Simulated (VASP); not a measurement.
# NiAgF3 (Pm-3m) in VASP: single point with LDA

Aim: the single point of NiAgF3 with LDA.

Everything below comes from runs of VASP 6.6.1. Logs are shortened: lines on timing, memory, paths and dates and some standing lists are left out, and cuts for length are marked.

## 1. Starting point

Symmetry: Pm-3m, No. 221, cubic system. The conventional cell has a = 4.004 Å, b = 4.004 Å, c = 4.004 Å, α = 90.00°, β = 90.00°, γ = 90.00°. Ni (site symmetry m-3m) has 6 F at 2.00 Å as nearest neighbours. Ag (site symmetry m-3m) is surrounded by 12 F at 2.83 Å. Around F (site symmetry 4/mmm) lie 2 Ni at 2.00 Å.

The cell comes from a database or a generator and needn't be the stable form of this composition.

## 2. Single point, LDA

File INCAR:

```
SYSTEM = NiAgF3
PREC = Accurate
ENCUT = 520
EDIFF = 1E-6
ISMEAR = -1
SIGMA = 0.1
LREAL = .FALSE.
LASPH = .TRUE.
NELM = 60
ALGO = Normal
ISIF = 2
LWAVE = .FALSE.
LCHARG = .FALSE.
NBANDS = 29
```

File KPOINTS:

```
regular mesh
0
G
  4 4 4
  0 0 0
```

File POSCAR:

```
NiAgF3
1.0
    4.0039540000      0.0000000000      0.0000000000
    0.0000000000      4.0039540000      0.0000000000
    0.0000000000      0.0000000000      4.0039540000
Ni Ag F
1 1 3
Direct
    0.0000000000      0.0000000000      0.0000000000
    0.5000000000      0.5000000000      0.5000000000
    0.5000000000      0.0000000000      0.0000000000
    0.0000000000      0.5000000000      0.0000000000
    0.0000000000      0.0000000000      0.5000000000
```

Potentials or basis: VASP PAW LDA potentials, release 64 (Ni, Ag, F).

Started as:

```console
$ cat potpaw_LDA.64/Ni/POTCAR potpaw_LDA.64/Ag/POTCAR potpaw_LDA.64/F/POTCAR > POTCAR
$ mpirun -np 1 vasp_std > vasp.out
```

OUTCAR:

```text
SYSTEM = NiAgF3
   PREC = Accurate
   ENCUT = 520
   EDIFF = 1E-6
   ISMEAR = -1
   LREAL = .FALSE.
   LASPH = .TRUE.
   NELM = 60
   ISIF = 2

 ion  position               nearest neighbor table
   1  0.000  0.000  0.000-   3 2.00   4 2.00   5 2.00   5 2.00   4 2.00   3 2.00
   2  0.500  0.500  0.500-
   3  0.500  0.000  0.000-   1 2.00   1 2.00
   4  0.000  0.500  0.000-   1 2.00   1 2.00
   5  0.000  0.000  0.500-   1 2.00   1 2.00

  LATTYP: Found a simple cubic cell.
 ALAT       =     4.0039540000

  Lattice vectors:

 A1 = (   4.0039540000,   0.0000000000,   0.0000000000)
 A2 = (   0.0000000000,   4.0039540000,   0.0000000000)
 A3 = (   0.0000000000,   0.0000000000,   4.0039540000)

Analysis of symmetry for initial positions (statically):
=====================================================================
 Subroutine PRICEL returns:
 Original cell was already a primitive cell.

 Routine SETGRP: Setting up the symmetry group for a
 simple cubic supercell.

 Subroutine GETGRP returns: Found 48 space group operations
 (whereof 48 operations were pure point group operations)
 out of a pool of 48 trial point group operations.

The static configuration has the point symmetry O_h .

Analysis of symmetry for dynamics (positions and initial velocities):
=====================================================================
 Subroutine PRICEL returns:
 Original cell was already a primitive cell.

 Routine SETGRP: Setting up the symmetry group for a
 simple cubic supercell.

 Subroutine GETGRP returns: Found 48 space group operations
 (whereof 48 operations were pure point group operations)
 out of a pool of 48 trial point group operations.

The dynamic configuration has the point symmetry O_h .

 Subroutine INISYM returns: Found 48 space group operations
 (whereof 48 operations are pure point group operations),
 and found     1 'primitive' translations

----------------------------------------------------------------------------------------

                                     Primitive cell

  volume of cell :      64.1900

  direct lattice vectors                    reciprocal lattice vectors
     4.003954000  0.000000000  0.000000000     0.249753119  0.000000000  0.000000000
     0.000000000  4.003954000  0.000000000     0.000000000  0.249753119  0.000000000
     0.000000000  0.000000000  4.003954000     0.000000000  0.000000000  0.249753119

  length of vectors
     4.003954000  4.003954000  4.003954000     0.249753119  0.249753119  0.249753119

  position of ions in fractional coordinates (direct lattice)
     0.000000000  0.000000000  0.000000000
     0.500000000  0.500000000  0.500000000
     0.500000000  0.000000000  0.000000000
     0.000000000  0.500000000  0.000000000
     0.000000000  0.000000000  0.500000000

  ion indices of the primitive-cell ions
   primitive index   ion index
                 1           1
                 2           2
                 3           3
                 4           4
                 5           5

----------------------------------------------------------------------------------------

 KPOINTS: regular mesh

Automatic generation of k-mesh.
 Grid dimensions read from file:
 generate k-points for:    4    4    4

 Generating k-lattice:

  Cartesian coordinates                     Fractional coordinates (reciprocal lattice)
     0.062438280  0.000000000  0.000000000     0.250000000  0.000000000  0.000000000
     0.000000000  0.062438280  0.000000000     0.000000000  0.250000000  0.000000000
     0.000000000  0.000000000  0.062438280     0.000000000  0.000000000  0.250000000

  Length of vectors
     0.062438280  0.062438280  0.062438280

  Shift w.r.t. Gamma in fractional coordinates (k-lattice)
     0.000000000  0.000000000  0.000000000

 Subroutine IBZKPT returns following result:
 ===========================================

 Found     10 irreducible k-points:

 Following reciprocal coordinates:
            Coordinates               Weight
  0.000000  0.000000  0.000000      1.000000
  0.250000  0.000000  0.000000      6.000000
  0.500000  0.000000  0.000000      3.000000
  0.250000  0.250000  0.000000     12.000000
  0.500000  0.250000  0.000000     12.000000
  0.500000  0.500000  0.000000      3.000000
  0.250000  0.250000  0.250000      8.000000
  0.500000  0.250000  0.250000     12.000000
  0.500000  0.500000  0.250000      6.000000
  0.500000  0.500000  0.500000      1.000000
   k-points           NKPTS =     10   k-points in BZ     NKDIM =     10   number of bands    NBANDS=     29
   number of dos      NEDOS =    301   number of ions     NIONS =      5
   total plane-waves  NPLWV =  27000
   dimension x,y,z NGX =    30 NGY =   30 NGZ =   30
   dimension x,y,z NGXF=    60 NGYF=   60 NGZF=   60
   ions per type =               1   1   3
   NGX,Y,Z   is equivalent  to a cutoff of  12.46, 12.46, 12.46 a.u.
   NGXF,Y,Z  is equivalent  to a cutoff of  24.91, 24.91, 24.91 a.u.
 SYSTEM =  NiAgF3
   PREC   = accura    normal or accurate (medium, high low for compatibility)
   ISTART =      0    job   : 0-new  1-cont  2-samecut
   ICHARG =      2    charge: 1-file 2-atom 10-const
   ISPIN  =      1    spin polarized calculation?
   LNONCOLLINEAR =      F non collinear calculations
   LSORBIT =      F    spin-orbit coupling
   LASPH  =      T    aspherical Exc in radial PAW
   ENCUT  =  520.0 eV  38.22 Ry    6.18 a.u.   7.44  7.44  7.44*2*pi/ulx,y,z
   NELM   =     60;   NELMIN=  2; NELMDL= -5     # of ELM steps
   EDIFF  = 0.1E-05   stopping-criterion for ELM
   LREAL  =      F    real-space projection
   EDIFFG = 0.1E-04   stopping-criterion for IOM
   NSW    =      0    number of steps for IOM
   IBRION =     -1    ionic relax: 0-MD 1-quasi-New 2-CG
   NFREE  =      0    steps in history (QN), initial steepest desc. (CG)
   ISIF   =      2    stress and relaxation
   ISYM   =      2    0-nonsym 1-usesym 2-fastsym
   POTIM  = 0.5000    time-step for ionic-motion
   TEBEG  =    0.0;   TEEND  =   0.0 temperature during run
   PSTRESS=    0.0 pullay stress
   NELECT =      42.0000    total number of electrons
   NUPDOWN=      -1.0000    fix difference up-down
   EMIN   =  10.00;   EMAX   =-10.00  energy-range for DOS
   EFERMI =   0.00;   METHOD = LEGACY
   ISMEAR =    -1;   SIGMA  =   0.10  broadening in eV -4-tet -1-fermi 0-gaus
   EFERMI_NEDOS =   21; number of points for ismear=-14 and -15
   IALGO  =     38    algorithm
   IMIX   =      4    mixing-type and parameters
     AMIX     =   0.40;   BMIX     =  1.00
     AMIX_MAG =   1.60;   BMIX_MAG =  1.00
  volume/ion in A,a.u.               =      12.84        86.64
  Fermi-wavevector in a.u.,A,eV,Ry     =   1.421245  2.685763 27.482903  2.019936
  Thomas-Fermi vector in A             =   2.542075
   LORBIT       =      0    0 simple, 1 ext, 2 COOP (PROOUT), +10 PAW based schemes
   GGA     = CA    functional components
   LHFCALC =     F    Hartree Fock is set to
   AEXX    =    0.0000 exact exchange contribution
   IVDW    =     0    specifies the selected vdW correction
   LEPSILON=     F    determine dielectric tensor
   LRPA    =     F    only Hartree local field effects (RPA)
 non-spin polarized calculation
  energy-cutoff  :      520.00
  volume of cell :       64.19
 maximum number of plane-waves:      1750
 NGX is ok and might be reduce to    30
   NGX = 15   NGY = 15   NGZ = 15

 number of electron      41.9999930 magnetization

 Free energy of the ion-electron system (eV)
  ---------------------------------------------------
  ext. energy  EPLUGINS =         0.00000000
  ---------------------------------------------------
  free energy    TOTEN  =       -23.06426128 eV

  energy without entropy =      -22.95636635  energy(sigma->0) =      -23.01031381

 E-fermi :   2.9863     XC(G=0): -11.2051

 val. band max:        2.9130628940   @ k =   0.5000   0.0000   0.0000
 cond. band min:       3.0052701750   @ k =   0.5000   0.2500   0.2500
 fundamental gap:      0.0922072810
 Fermi energy:         2.9863149732

 k-point     1 :       0.0000    0.0000    0.0000
  band No.  band energies     occupation
      1     -20.2564      2.00000
      2     -19.5451      2.00000
      3     -19.5451      2.00000
      4      -3.1491      2.00000
      5      -3.1491      2.00000
      6      -3.1491      2.00000
[... 21 lines left out ...]
     28      14.8637      0.00000
     29      14.8637      0.00000

 k-point     2 :       0.2500    0.0000    0.0000
  band No.  band energies     occupation
      1     -20.1554      2.00000
      2     -19.6054      2.00000
      3     -19.5400      2.00000
      4      -3.4273      2.00000
      5      -3.0651      2.00000
      6      -3.0651      2.00000
[... 21 lines left out ...]
     28      15.3954      0.00000
     29      17.0664      0.00000

 k-point     3 :       0.5000    0.0000    0.0000
  band No.  band energies     occupation
      1     -20.0138      2.00000
      2     -19.7051      2.00000
      3     -19.5358      2.00000
      4      -3.6859      2.00000
      5      -2.9550      2.00000
      6      -2.9550      2.00000
[... 21 lines left out ...]
     28      16.1347      0.00000
     29      16.1710      0.00000

 k-point     4 :       0.2500    0.2500    0.0000
  band No.  band energies     occupation
      1     -20.0609      2.00000
      2     -19.6173      2.00000
      3     -19.5741      2.00000
      4      -3.6848      2.00000
      5      -3.0730      2.00000
      6      -2.9551      2.00000
[... 149 lines left out ...]
     28      14.3237      0.00000
     29      15.7202      0.00000

 k-point     9 :       0.5000    0.5000    0.2500
  band No.  band energies     occupation
      1     -19.7288      2.00000
      2     -19.6849      2.00000
      3     -19.6849      2.00000
      4      -4.5007      2.00000
      5      -3.1175      2.00000
      6      -3.1156      2.00000
[... 21 lines left out ...]
     28      14.4730      0.00000
     29      14.4734      0.00000

 k-point    10 :       0.5000    0.5000    0.5000
  band No.  band energies     occupation
      1     -19.6811      2.00000
      2     -19.6811      2.00000
      3     -19.6811      2.00000
      4      -4.7962      2.00000
      5      -3.1137      2.00000
      6      -3.1137      2.00000
[... 21 lines left out ...]
     28      12.7400      0.00000
     29      12.7400      0.00000

------------------------ aborting loop because EDIFF is reached ----------------------------------------

  FORCE on cell =-STRESS in cart. coord.  units (eV):
  Direction    XX          YY          ZZ          XY          YZ          ZX
  --------------------------------------------------------------------------------------
  -------------------------------------------------------------------------------------
  Total       -5.1631300     -5.1631300     -5.1631300      0.0000000      0.0000000     -0.0000000
  in kB     -128.8713583   -128.8713583   -128.8713583      0.0000000      0.0000000     -0.0000000
  external PRESSURE =    -128.8713583 kB  Pullay stress =       0.0000000 kB

 VOLUME and BASIS-vectors are now :
 -----------------------------------------------------------------------------
  energy-cutoff  :      520.00
  volume of cell :       64.19
      direct lattice vectors                 reciprocal lattice vectors
     4.003954000  0.000000000  0.000000000     0.249753119  0.000000000  0.000000000
     0.000000000  4.003954000  0.000000000     0.000000000  0.249753119  0.000000000
     0.000000000  0.000000000  4.003954000     0.000000000  0.000000000  0.249753119

 POSITION                                       TOTAL-FORCE (eV/Angst)
 -----------------------------------------------------------------------------------
      0.00000      0.00000      0.00000         0.000000      0.000000      0.000000
      2.00198      2.00198      2.00198         0.000000      0.000000      0.000000
      2.00198      0.00000      0.00000         0.000000      0.000000      0.000000
      0.00000      2.00198      0.00000         0.000000      0.000000      0.000000
      0.00000      0.00000      2.00198         0.000000      0.000000      0.000000
 -----------------------------------------------------------------------------------
    total drift:                                0.000000     -0.000000      0.000000

  FREE ENERGIE OF THE ION-ELECTRON SYSTEM (eV)
  ---------------------------------------------------
  free  energy   TOTEN  =       -23.0642612755 eV

  energy  without entropy=      -22.9563663539  energy(sigma->0) =      -23.01031381
```

It took 20 s on 1 thread of Intel Xeon Platinum 8375C at 2.90GHz (Ice Lake), shared host; peak memory 0.15 GiB.

Results:

```yaml
Free_energy: -23.0643 eV
Pressure: -12.9 GPa
Band_gap_on_the_k_mesh: none (metal or under the smearing width)
```

Levels at points of the mesh, in eV from the Fermi level:
```tsv
k point	band 17	band 18	band 19	band 20	band 21	band 22	band 23	band 24	band 25	band 26
(0.00, 0.00, 0.00)	-2.40	-1.18	-1.18	-1.18	-1.00	-1.00	-0.08	6.85	10.00	10.00
(0.50, 0.00, 0.00)	-1.82	-1.25	-1.00	-0.71	-0.71	-0.07	2.72	4.53	9.27	9.88
(0.50, 0.50, 0.00)	-1.87	-0.70	-0.70	-0.60	-0.44	1.04	3.56	6.15	6.15	8.66
(0.50, 0.50, 0.50)	-2.18	-0.46	-0.46	-0.46	1.04	1.04	2.85	8.01	8.01	8.01
```

Caveat: the k mesh is coarse (spacing up to 0.39 Å⁻¹), so the values aren't converged; the run has no spin polarisation; semilocal functionals often make such compounds metallic where correlation or magnetic order opens a gap, which also shifts bond lengths.
